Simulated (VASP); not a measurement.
# Gap of Cu2O (Cuprite), level by level, part 3 of 6

Aim: compute the gap of Cu2O (Cuprite) from the cheapest level upwards and hold each value against experiment. The start is a cell from a database of measured crystal structures.

VASP 6.6.1, plane waves and PAW; the level of theory is named at each step.

So far, least gap on mesh and path (eV): step 2 (bands, level LDA) 0.545; step 3 (bands, level PBEsol) 0.504; step 4 (bands, level PBE) 0.539.

The database entry behind the starting cell differs from later determinations by our own check (0.1 to 0.3 % short, probably kX units), so it need not match the best structure at ambient conditions.

## (5) Bands with r2SCAN

This step: r2SCAN; plane waves and PAW (Cu, O) (VASP 6.6.1).

r2SCAN adds the kinetic-energy density, costs more than a GGA and is run with LASPH.

Input file INCAR:

```
SYSTEM = Cu2O
PREC = Accurate
ENCUT = 520
EDIFF = 1E-06
NELM = 100
ISMEAR = 0
SIGMA = 0.02
LREAL = .FALSE.
ALGO = Normal
METAGGA = R2SCAN
LASPH = .TRUE.
NBANDS = 44
LORBIT = 11
LWAVE = .FALSE.
LCHARG = .FALSE.
KPAR = 2
NCORE = 4
```

Input file POSCAR:

```
Cu2O
1.0
    4.2600000000      0.0000000000      0.0000000000
    0.0000000000      4.2600000000      0.0000000000
    0.0000000000      0.0000000000      4.2600000000
Cu O
4 2
Direct
    0.2500000000      0.2500000000      0.2500000000
    0.2500000000      0.7500000000      0.7500000000
    0.7500000000      0.7500000000      0.2500000000
    0.7500000000      0.2500000000      0.7500000000
    0.0000000000      0.0000000000      0.0000000000
    0.5000000000      0.5000000000      0.5000000000
```

Input file KPOINTS:

```
Automatic mesh
0
Gamma
3 3 3
0 0 0
```

Input file KPOINTS_OPT:

```
Line mode
16
Line-mode
Reciprocal
  0.00000000   0.00000000   0.00000000 GAMMA
  0.00000000   0.50000000   0.00000000 X

  0.00000000   0.50000000   0.00000000 X
  0.50000000   0.50000000   0.00000000 M

  0.50000000   0.50000000   0.00000000 M
  0.00000000   0.00000000   0.00000000 GAMMA

  0.00000000   0.00000000   0.00000000 GAMMA
  0.50000000   0.50000000   0.50000000 R

  0.50000000   0.50000000   0.50000000 R
  0.00000000   0.50000000   0.00000000 X

  0.50000000   0.50000000   0.00000000 M
  0.50000000   0.50000000   0.50000000 R
```

Potentials, in the order of the species: Cu and O (PBE family, release 64).

Launch:

```console
$ mpirun -np 8 vasp_std
```

Numbers of over 12 decimals in the logs are rounded to 6 here.

Output:

```text
[banner, memory and clock lines left out]
running    8 mpi-ranks, on    1 nodes
[...]
[... a notice as in an earlier step ...]

 LDA part: xc-table for (None), standard interpolation
 POSCAR, INCAR and KPOINTS ok, starting setup
[...]
entering main loop
       N       E                     dE             d eps       ncg     rms          rms(c)
DAV:   1     0.533257003749E+03    0.53326E+03   -0.24101E+04   352   0.203E+03
DAV:   2     0.277459480454E+02   -0.50551E+03   -0.46748E+03   352   0.417E+02
DAV:   3    -0.698223739369E+02   -0.97568E+02   -0.91417E+02   376   0.196E+02
DAV:   4    -0.756491183198E+02   -0.58267E+01   -0.57329E+01   476   0.560E+01
[...]
DAV:  13    -0.581780747874E+02    0.51530E-05   -0.14247E-04   472   0.986E-02    0.217E-02
DAV:  14    -0.581780645138E+02    0.10274E-04   -0.41945E-05   484   0.925E-02    0.239E-03
DAV:  15    -0.581780636833E+02    0.83056E-06   -0.14023E-06   300   0.111E-02
   1 F= -.58178064E+02 E0= -.58178064E+02  d E =-.383562E-34
 Start KPOINTS_OPT (optional k-point list driver)
k-point batch [1-4\96]
       N       E                     dE             ncg
DAV:   1     0.242528866290E+04    0.20899E+04      360
DAV:   2     0.477039393267E+03   -0.19482E+04      352
DAV:   3     0.960689735208E+02   -0.38097E+03      384
DAV:   4     0.715872571544E+02   -0.24482E+02      480
DAV:   5     0.713348254496E+02   -0.25243E+00      428
DAV:   6     0.713291196708E+02   -0.57058E-02      496
DAV:   7     0.713289881433E+02   -0.13153E-03      460
DAV:   8     0.713289840049E+02   -0.41384E-05      400
DAV:   9     0.713289837404E+02   -0.26445E-06      300
[...]
k-point batch [93-96\96]
       N       E                     dE             ncg
DAV:   1     0.238160155629E+04   -0.55841E+04      360
DAV:   2     0.441033113007E+03   -0.19406E+04      352
DAV:   3     0.781676395173E+02   -0.36287E+03      368
DAV:   4     0.604296137540E+02   -0.17738E+02      464
DAV:   5     0.601559098485E+02   -0.27370E+00      432
DAV:   6     0.601493981040E+02   -0.65117E-02      456
DAV:   7     0.601491580522E+02   -0.24005E-03      440
DAV:   8     0.601491451857E+02   -0.12867E-04      356
DAV:   9     0.601491445376E+02   -0.64806E-06      344
```

It took 1.9 min on 8 MPI ranks of Intel Xeon Platinum 8488C (Sapphire Rapids), shared host; peak memory 1.1 GiB.

OUTCAR, selected parts (step 5):

```text
  Total        0.1291516      0.1291516      0.1291516     -0.0000000     -0.0000000      0.0000000
  in kB        2.6765883      2.6765883      2.6765883     -0.0000000     -0.0000000      0.0000000
  external PRESSURE =       2.6765883 kB  Pullay stress =       0.0000000 kB

 POSITION                                       TOTAL-FORCE (eV/Angst)
 -----------------------------------------------------------------------------------
      1.06500      1.06500      1.06500         0.000000      0.000000      0.000000
      1.06500      3.19500      3.19500         0.000000      0.000000     -0.000000
      3.19500      3.19500      1.06500         0.000000     -0.000000     -0.000000
      3.19500      1.06500      3.19500        -0.000000     -0.000000      0.000000
      0.00000      0.00000      0.00000        -0.000000      0.000000     -0.000000
      2.13000      2.13000      2.13000        -0.000000      0.000000     -0.000000
 -----------------------------------------------------------------------------------
    total drift:                               -0.000000      0.000000      0.000000

  FREE ENERGIE OF THE ION-ELECTRON SYSTEM (eV)
  ---------------------------------------------------
  free  energy   TOTEN  =       -58.1780636833 eV

  energy  without entropy=      -58.1780636833  energy(sigma->0) =      -58.17806368

[... 2 parts as in an earlier step ...]

[... 1 further part left out ...]
[key lines of the parts left out:]
E-fermi :   4.7755
```

Electronic bands along the path, in eV, zero at the valence-band top; v1 is the highest filled band, c1 the lowest empty one:

```
          point     v4     v3     v2     v1    c1    c2    c3    c4
              Γ  -1.66   0.00   0.00   0.00  0.77  1.50  1.50  8.46
0.47 of the way  -1.66  -1.26  -0.13  -0.13  1.24  2.30  2.77  7.56
              X  -1.28  -1.28  -0.38  -0.38  2.53  2.53  4.53  4.53
0.53 of the way  -1.33  -1.33  -0.54  -0.54  2.50  2.50  4.20  4.20
              M  -1.29  -1.29  -0.66  -0.66  2.20  2.20  4.16  4.16
0.53 of the way  -1.59  -1.23  -0.55  -0.24  1.62  2.78  3.33  6.01
              Γ  -1.66   0.00   0.00   0.00  0.77  1.50  1.50  8.46
0.53 of the way  -1.47  -0.88  -0.88  -0.51  2.24  3.47  3.47  4.83
              R  -0.93  -0.60  -0.60  -0.60  2.74  2.74  2.74  5.26
0.53 of the way  -1.37  -1.17  -0.64  -0.58  2.59  3.11  3.46  4.81
              X  -1.28  -1.28  -0.38  -0.38  2.53  2.53  4.53  4.53
      jump to M  -1.29  -1.29  -0.66  -0.66  2.20  2.20  4.16  4.16
0.47 of the way  -1.03  -1.03  -0.80  -0.62  2.02  3.67  3.67  3.69
              R  -0.93  -0.60  -0.60  -0.60  2.74  2.74  2.74  5.26
```

Of the projections kept (Cu, O), the largest for each band there; the rest of the weight can lie on other orbitals:

```csv
point,v4,v3,v2,v1,c1,c2,c3,c4
Γ,Cu 1.00,Cu 0.86,Cu 0.86,Cu 0.86,Cu 0.88,Cu 1.00,Cu 1.00,Cu 0.65
X,Cu 0.84,Cu 0.84,Cu 0.88,Cu 0.88,Cu 0.66,Cu 0.66,Cu 1.00,Cu 1.00
M,Cu 0.84,Cu 0.84,Cu 0.88,Cu 0.88,Cu 0.89,Cu 0.89,Cu 0.53,Cu 0.53
Γ,Cu 1.00,Cu 0.86,Cu 0.86,Cu 0.86,Cu 0.88,Cu 1.00,Cu 1.00,Cu 0.65
R,Cu 0.98,Cu 0.92,Cu 0.92,Cu 0.92,Cu 0.57,Cu 0.57,Cu 0.57,Cu 0.65
X,Cu 0.84,Cu 0.84,Cu 0.88,Cu 0.88,Cu 0.65,Cu 0.65,Cu 1.00,Cu 1.00
```

The gap is 0.77 eV, direct at Γ. Against LDA that is +0.22 eV; this run took 2.9 times the core time. The direct gap lies -1.40 eV from the measured 2.17 eV.

## (6) Bands with TB-mBJ

This step: TB-mBJ; plane waves and PAW (Cu, O) (VASP 6.6.1).

TB-mBJ is a local potential fitted to gaps: it costs far less than a hybrid but gives no energy.

Edit INCAR of step 5 so:

```diff
@@ -4,3 +4,3 @@
 EDIFF = 1E-06
-NELM = 100
+NELM = 150
 ISMEAR = 0
@@ -9,3 +9,3 @@
 ALGO = Normal
-METAGGA = R2SCAN
+METAGGA = MBJ
 LASPH = .TRUE.
```

POSCAR is that of step 5.

KPOINTS is that of step 5.

KPOINTS_OPT is that of step 5.

Launch:

```console
$ mpirun -np 8 vasp_std
```

Output:

```text
[... set-up lines as in an earlier step ...]
 entering main loop
       N       E                     dE             d eps       ncg     rms          rms(c)
DAV:   1     0.954232757010E+03    0.95423E+03   -0.22950E+04   352   0.191E+03
DAV:   2     0.458009827536E+03   -0.49622E+03   -0.45738E+03   352   0.391E+02
DAV:   3     0.364798579737E+03   -0.93211E+02   -0.85677E+02   368   0.190E+02
DAV:   4     0.358353968147E+03   -0.64446E+01   -0.63023E+01   532   0.579E+01
[...]
DAV:  51     0.378927310743E+03    0.30857E-04   -0.19636E-10   176   0.124E-04    0.413E-05
DAV:  52     0.378927318843E+03    0.80999E-05   -0.86138E-11   176   0.704E-05    0.437E-05
DAV:  53     0.378927318237E+03   -0.60615E-06   -0.15684E-11   176   0.444E-05
   1 F= 0.37892732E+03 E0= 0.37892732E+03  d E =-.484102E-30
 Start KPOINTS_OPT (optional k-point list driver)
k-point batch [1-4\96]
       N       E                     dE             ncg
DAV:   1     0.277925295253E+04    0.24439E+04      364
DAV:   2     0.864614959604E+03   -0.19146E+04      352
DAV:   3     0.492923460533E+03   -0.37169E+03      380
DAV:   4     0.468939561637E+03   -0.23984E+02      440
[...]
DAV:   8     0.468531566294E+03   -0.25288E-04      448
DAV:   9     0.468531563513E+03   -0.27809E-05      284
DAV:  10     0.468531563474E+03   -0.38937E-07      232
[...]
k-point batch [93-96\96]
       N       E                     dE             ncg
DAV:   1     0.274533159572E+04   -0.52204E+04      360
DAV:   2     0.837787669286E+03   -0.19075E+04      352
DAV:   3     0.478927694861E+03   -0.35886E+03      368
DAV:   4     0.461533190151E+03   -0.17395E+02      472
DAV:   5     0.461252788225E+03   -0.28040E+00      488
DAV:   6     0.461244549503E+03   -0.82387E-02      512
DAV:   7     0.461244079343E+03   -0.47016E-03      544
DAV:   8     0.461244077806E+03   -0.15368E-05      364
DAV:   9     0.461244077720E+03   -0.86444E-07      304
```

It took 86 s on 8 MPI ranks; peak memory 1.1 GiB.

Parts of OUTCAR (step 6):

```text
  Total     -345.1992522   -345.1992522   -345.1992522      0.0000000      0.0000000     -0.0000000
  in kB    -7154.0444026  -7154.0444026  -7154.0444026      0.0000000      0.0000000     -0.0000000
  external PRESSURE =   -7154.0444026 kB  Pullay stress =       0.0000000 kB

 POSITION                                       TOTAL-FORCE (eV/Angst)
 -----------------------------------------------------------------------------------
      1.06500      1.06500      1.06500        -0.000000     -0.000000      0.000000
      1.06500      3.19500      3.19500         0.000000      0.000000     -0.000000
      3.19500      3.19500      1.06500        -0.000000     -0.000000      0.000000
      3.19500      1.06500      3.19500         0.000000     -0.000000     -0.000000
      0.00000      0.00000      0.00000        -0.000000      0.000000      0.000000
      2.13000      2.13000      2.13000        -0.000000      0.000000      0.000000
 -----------------------------------------------------------------------------------
    total drift:                               -0.000000      0.000000      0.000000

  FREE ENERGIE OF THE ION-ELECTRON SYSTEM (eV)
  ---------------------------------------------------
  free  energy   TOTEN  =       378.9273182369 eV

  energy  without entropy=      378.9273182369  energy(sigma->0) =      378.92731824

[... 2 parts as in an earlier step ...]

[... 1 further part left out ...]
[key lines of the parts left out:]
E-fermi :   6.6046
```

This functional is a potential without an energy, so its energies, forces and stress mean nothing and are not read.

Electronic bands along the path, in eV, zero at the valence-band top; v1 is the highest filled band, c1 the lowest empty one:

| point | v4 | v3 | v2 | v1 | c1 | c2 | c3 | c4 |
| --- | --- | --- | --- | --- | --- | --- | --- | --- |
| Γ | -1.66 | 0.00 | 0.00 | 0.00 | 0.80 | 1.82 | 1.82 | 8.64 |
| 0.47 of the way | -1.71 | -1.12 | -0.11 | -0.11 | 1.24 | 2.57 | 2.84 | 7.76 |
| X | -1.47 | -1.47 | -0.31 | -0.31 | 2.47 | 2.47 | 4.74 | 4.74 |
| 0.53 of the way | -1.50 | -1.50 | -0.47 | -0.47 | 2.54 | 2.54 | 4.29 | 4.29 |
| M | -1.48 | -1.48 | -0.59 | -0.59 | 2.36 | 2.36 | 4.13 | 4.13 |
| 0.53 of the way | -1.72 | -1.15 | -0.49 | -0.21 | 1.60 | 2.93 | 3.37 | 6.21 |
| Γ | -1.66 | 0.00 | 0.00 | 0.00 | 0.80 | 1.82 | 1.82 | 8.64 |
| 0.53 of the way | -1.55 | -0.82 | -0.82 | -0.47 | 2.23 | 3.55 | 3.55 | 5.01 |
| R | -0.80 | -0.56 | -0.56 | -0.56 | 2.89 | 2.89 | 2.89 | 5.30 |
| 0.53 of the way | -1.40 | -1.28 | -0.55 | -0.51 | 2.65 | 3.07 | 3.64 | 4.92 |
| X | -1.47 | -1.47 | -0.31 | -0.31 | 2.47 | 2.47 | 4.74 | 4.74 |
| jump to M | -1.48 | -1.48 | -0.59 | -0.59 | 2.36 | 2.36 | 4.13 | 4.13 |
| 0.47 of the way | -1.06 | -1.06 | -0.69 | -0.57 | 2.23 | 3.72 | 3.72 | 3.75 |
| R | -0.80 | -0.56 | -0.56 | -0.56 | 2.89 | 2.89 | 2.89 | 5.30 |

Of the projections kept (Cu, O), the largest for each band there; the rest of the weight can lie on other orbitals:

```
point       v4       v3       v2       v1       c1       c2       c3       c4
    Γ  Cu 1.00  Cu 0.87  Cu 0.87  Cu 0.87  Cu 0.88  Cu 1.00  Cu 1.00  Cu 0.67
    X  Cu 0.87  Cu 0.87  Cu 0.88  Cu 0.88  Cu 0.68  Cu 0.68  Cu 1.00  Cu 1.00
    M  Cu 0.87  Cu 0.87  Cu 0.89  Cu 0.89  Cu 0.90  Cu 0.90  Cu 0.56  Cu 0.56
    Γ  Cu 1.00  Cu 0.87  Cu 0.87  Cu 0.87  Cu 0.88  Cu 1.00  Cu 1.00  Cu 0.67
    R  Cu 0.98  Cu 0.92  Cu 0.92  Cu 0.92  Cu 0.62  Cu 0.62  Cu 0.62  Cu 0.68
    X  Cu 0.87  Cu 0.87  Cu 0.88  Cu 0.88  Cu 0.68  Cu 0.68  Cu 1.00  Cu 1.00
```

The gap is 0.80 eV, direct at Γ. Against LDA that is +0.25 eV; this run took 2.3 times the core time. The direct gap lies -1.37 eV from the measured 2.17 eV.

## (7) Bands with BLYP

This step: BLYP; plane waves and PAW (Cu, O) (VASP 6.6.1).

BLYP comes from molecular chemistry and underbinds dense solids.

Input file INCAR:

```
SYSTEM = Cu2O
PREC = Accurate
ENCUT = 520
EDIFF = 1E-06
NELM = 100
ISMEAR = 0
SIGMA = 0.02
LREAL = .FALSE.
ALGO = Normal
GGA = B5
ALDAX = 1
AGGAX = 1
AGGAC = 1
ALDAC = 0
NBANDS = 44
LASPH = .TRUE.
LORBIT = 11
LWAVE = .FALSE.
LCHARG = .FALSE.
KPAR = 2
NCORE = 4
```

POSCAR is that of step 6.

KPOINTS is that of step 6.

KPOINTS_OPT is that of step 6.

Launch:

```console
$ mpirun -np 8 vasp_std
```

Output:

```text
[banner, memory and clock lines left out]
running    8 mpi-ranks, on    1 nodes
[...]
[... a notice as in an earlier step ...]

 LDA part: xc-table for (Slater(with rela. corr.)+VWN5), standard interpolation
 POSCAR, INCAR and KPOINTS ok, starting setup
[...]
entering main loop
       N       E                     dE             d eps       ncg     rms          rms(c)
DAV:   1     0.568812656660E+03    0.56881E+03   -0.23569E+04   352   0.198E+03
DAV:   2     0.722828376422E+02   -0.49653E+03   -0.45838E+03   352   0.409E+02
DAV:   3    -0.251164433407E+02   -0.97399E+02   -0.91314E+02   384   0.193E+02
DAV:   4    -0.310863413457E+02   -0.59699E+01   -0.58842E+01   476   0.559E+01
[...]
DAV:  12    -0.246767715543E+02    0.40545E-04   -0.28816E-04   456   0.166E-01    0.116E-02
DAV:  13    -0.246767709057E+02    0.64858E-06   -0.28924E-05   388   0.602E-02    0.330E-03
DAV:  14    -0.246767710132E+02   -0.10755E-06   -0.42032E-06   380   0.265E-02
   1 F= -.24676771E+02 E0= -.24676771E+02  d E =-.294904E-23
 Start KPOINTS_OPT (optional k-point list driver)
k-point batch [1-4\96]
       N       E                     dE             ncg
DAV:   1     0.253134748113E+04    0.21960E+04      360
DAV:   2     0.626213033624E+03   -0.19051E+04      352
DAV:   3     0.253569297308E+03   -0.37264E+03      384
DAV:   4     0.228690766223E+03   -0.24879E+02      488
DAV:   5     0.228395776439E+03   -0.29499E+00      424
DAV:   6     0.228388538799E+03   -0.72376E-02      504
DAV:   7     0.228388413353E+03   -0.12545E-03      464
DAV:   8     0.228388408317E+03   -0.50363E-05      440
DAV:   9     0.228388408175E+03   -0.14161E-06      304
[...]
k-point batch [93-96\96]
       N       E                     dE             ncg
DAV:   1     0.247820510251E+04   -0.54875E+04      360
DAV:   2     0.590647642958E+03   -0.18876E+04      352
DAV:   3     0.235009034445E+03   -0.35564E+03      368
DAV:   4     0.217095209606E+03   -0.17914E+02      480
DAV:   5     0.216885238377E+03   -0.20997E+00      416
DAV:   6     0.216879931122E+03   -0.53073E-02      448
DAV:   7     0.216879737011E+03   -0.19411E-03      440
DAV:   8     0.216879728847E+03   -0.81644E-05      348
DAV:   9     0.216879728364E+03   -0.48275E-06      320
```

The job ended after 50 s (8 MPI ranks; peak memory 1.1 GiB).

From OUTCAR (step 7):

```text
  Total        4.8503163      4.8503163      4.8503163      0.0000000      0.0000000      0.0000000
  in kB      100.5198525    100.5198525    100.5198525      0.0000000      0.0000000      0.0000000
  external PRESSURE =     100.5198525 kB  Pullay stress =       0.0000000 kB

 POSITION                                       TOTAL-FORCE (eV/Angst)
 -----------------------------------------------------------------------------------
      1.06500      1.06500      1.06500        -0.000000      0.000000      0.000000
      1.06500      3.19500      3.19500        -0.000000      0.000000      0.000000
      3.19500      3.19500      1.06500        -0.000000      0.000000     -0.000000
      3.19500      1.06500      3.19500         0.000000     -0.000000     -0.000000
      0.00000      0.00000      0.00000         0.000000     -0.000000     -0.000000
      2.13000      2.13000      2.13000         0.000000     -0.000000     -0.000000
 -----------------------------------------------------------------------------------
    total drift:                               -0.000000      0.000000      0.000000

  FREE ENERGIE OF THE ION-ELECTRON SYSTEM (eV)
  ---------------------------------------------------
  free  energy   TOTEN  =       -24.6767710132 eV

  energy  without entropy=      -24.6767710132  energy(sigma->0) =      -24.67677101

[... 2 parts as in an earlier step ...]

[... 1 further part left out ...]
[key lines of the parts left out:]
E-fermi :   5.2393
```

At this level the cell is under a pressure of 10.1 GPa, so at these settings it is away from equilibrium.

The electronic bands at the labelled points (eV, zero at the valence-band top; v1 is the highest filled band, c1 the lowest empty one):

```
          point     v4     v3     v2     v1    c1    c2    c3    c4
              Γ  -1.59   0.00   0.00   0.00  0.67  1.45  1.45  8.00
0.47 of the way  -1.58  -1.22  -0.13  -0.13  1.13  2.24  2.67  7.34
              X  -1.19  -1.19  -0.39  -0.39  2.40  2.40  4.41  4.41
0.53 of the way  -1.24  -1.24  -0.55  -0.55  2.37  2.37  4.05  4.05
              M  -1.21  -1.21  -0.65  -0.65  2.10  2.10  3.99  3.99
0.53 of the way  -1.52  -1.19  -0.54  -0.25  1.51  2.68  3.21  5.81
              Γ  -1.59   0.00   0.00   0.00  0.67  1.45  1.45  8.00
0.53 of the way  -1.42  -0.85  -0.85  -0.51  2.12  3.35  3.35  4.62
              R  -0.96  -0.58  -0.58  -0.58  2.66  2.66  2.66  4.97
0.53 of the way  -1.31  -1.11  -0.65  -0.57  2.46  2.97  3.37  4.59
              X  -1.19  -1.19  -0.39  -0.39  2.40  2.40  4.41  4.41
      jump to M  -1.21  -1.21  -0.65  -0.65  2.10  2.10  3.99  3.99
0.47 of the way  -0.98  -0.98  -0.82  -0.60  1.93  3.52  3.54  3.54
              R  -0.96  -0.58  -0.58  -0.58  2.66  2.66  2.66  4.97
```

Of the projections kept (Cu, O), the largest for each band there; the rest of the weight can lie on other orbitals:

```
point       v4       v3       v2       v1       c1       c2       c3       c4
    Γ  Cu 1.00  Cu 0.86  Cu 0.86  Cu 0.86  Cu 0.87  Cu 1.00  Cu 1.00  Cu 0.65
    X  Cu 0.83  Cu 0.83  Cu 0.87  Cu 0.87  Cu 0.64  Cu 0.64  Cu 1.00  Cu 1.00
    M  Cu 0.84  Cu 0.84  Cu 0.87  Cu 0.87  Cu 0.88  Cu 0.88  Cu 0.52  Cu 0.52
    Γ  Cu 1.00  Cu 0.86  Cu 0.86  Cu 0.86  Cu 0.87  Cu 1.00  Cu 1.00  Cu 0.65
    R  Cu 0.98  Cu 0.92  Cu 0.92  Cu 0.92  Cu 0.57  Cu 0.57  Cu 0.57  Cu 0.64
    X  Cu 0.83  Cu 0.83  Cu 0.87  Cu 0.87  Cu 0.64  Cu 0.64  Cu 1.00  Cu 1.00
```

The gap is 0.67 eV, direct at Γ. Against LDA that is +0.12 eV; this run took 1.3 times the core time. The direct gap lies -1.50 eV from the measured 2.17 eV.

(Part 3 of 6 ends here.)

[Lines on the potential files, build, host, timing and source positions are cut from VASP's logs without a mark.]

[Logs are printed without paths, hosts, clocks, repeated set-up lines and the standing remarks that a program may print on its own settings, such as how far it seeks lower states.]

[Hosts, paths, dates, database ids (printed as entryN), source tags and the programs' standing remarks are cut or masked in the printed files.]

[A measured line is paired with the nearest computed mode of its activity, which favours agreement.]

[In band tables of VASP the shares of atoms and orbitals are scaled to a sum of 1 inside the atoms' spheres.]
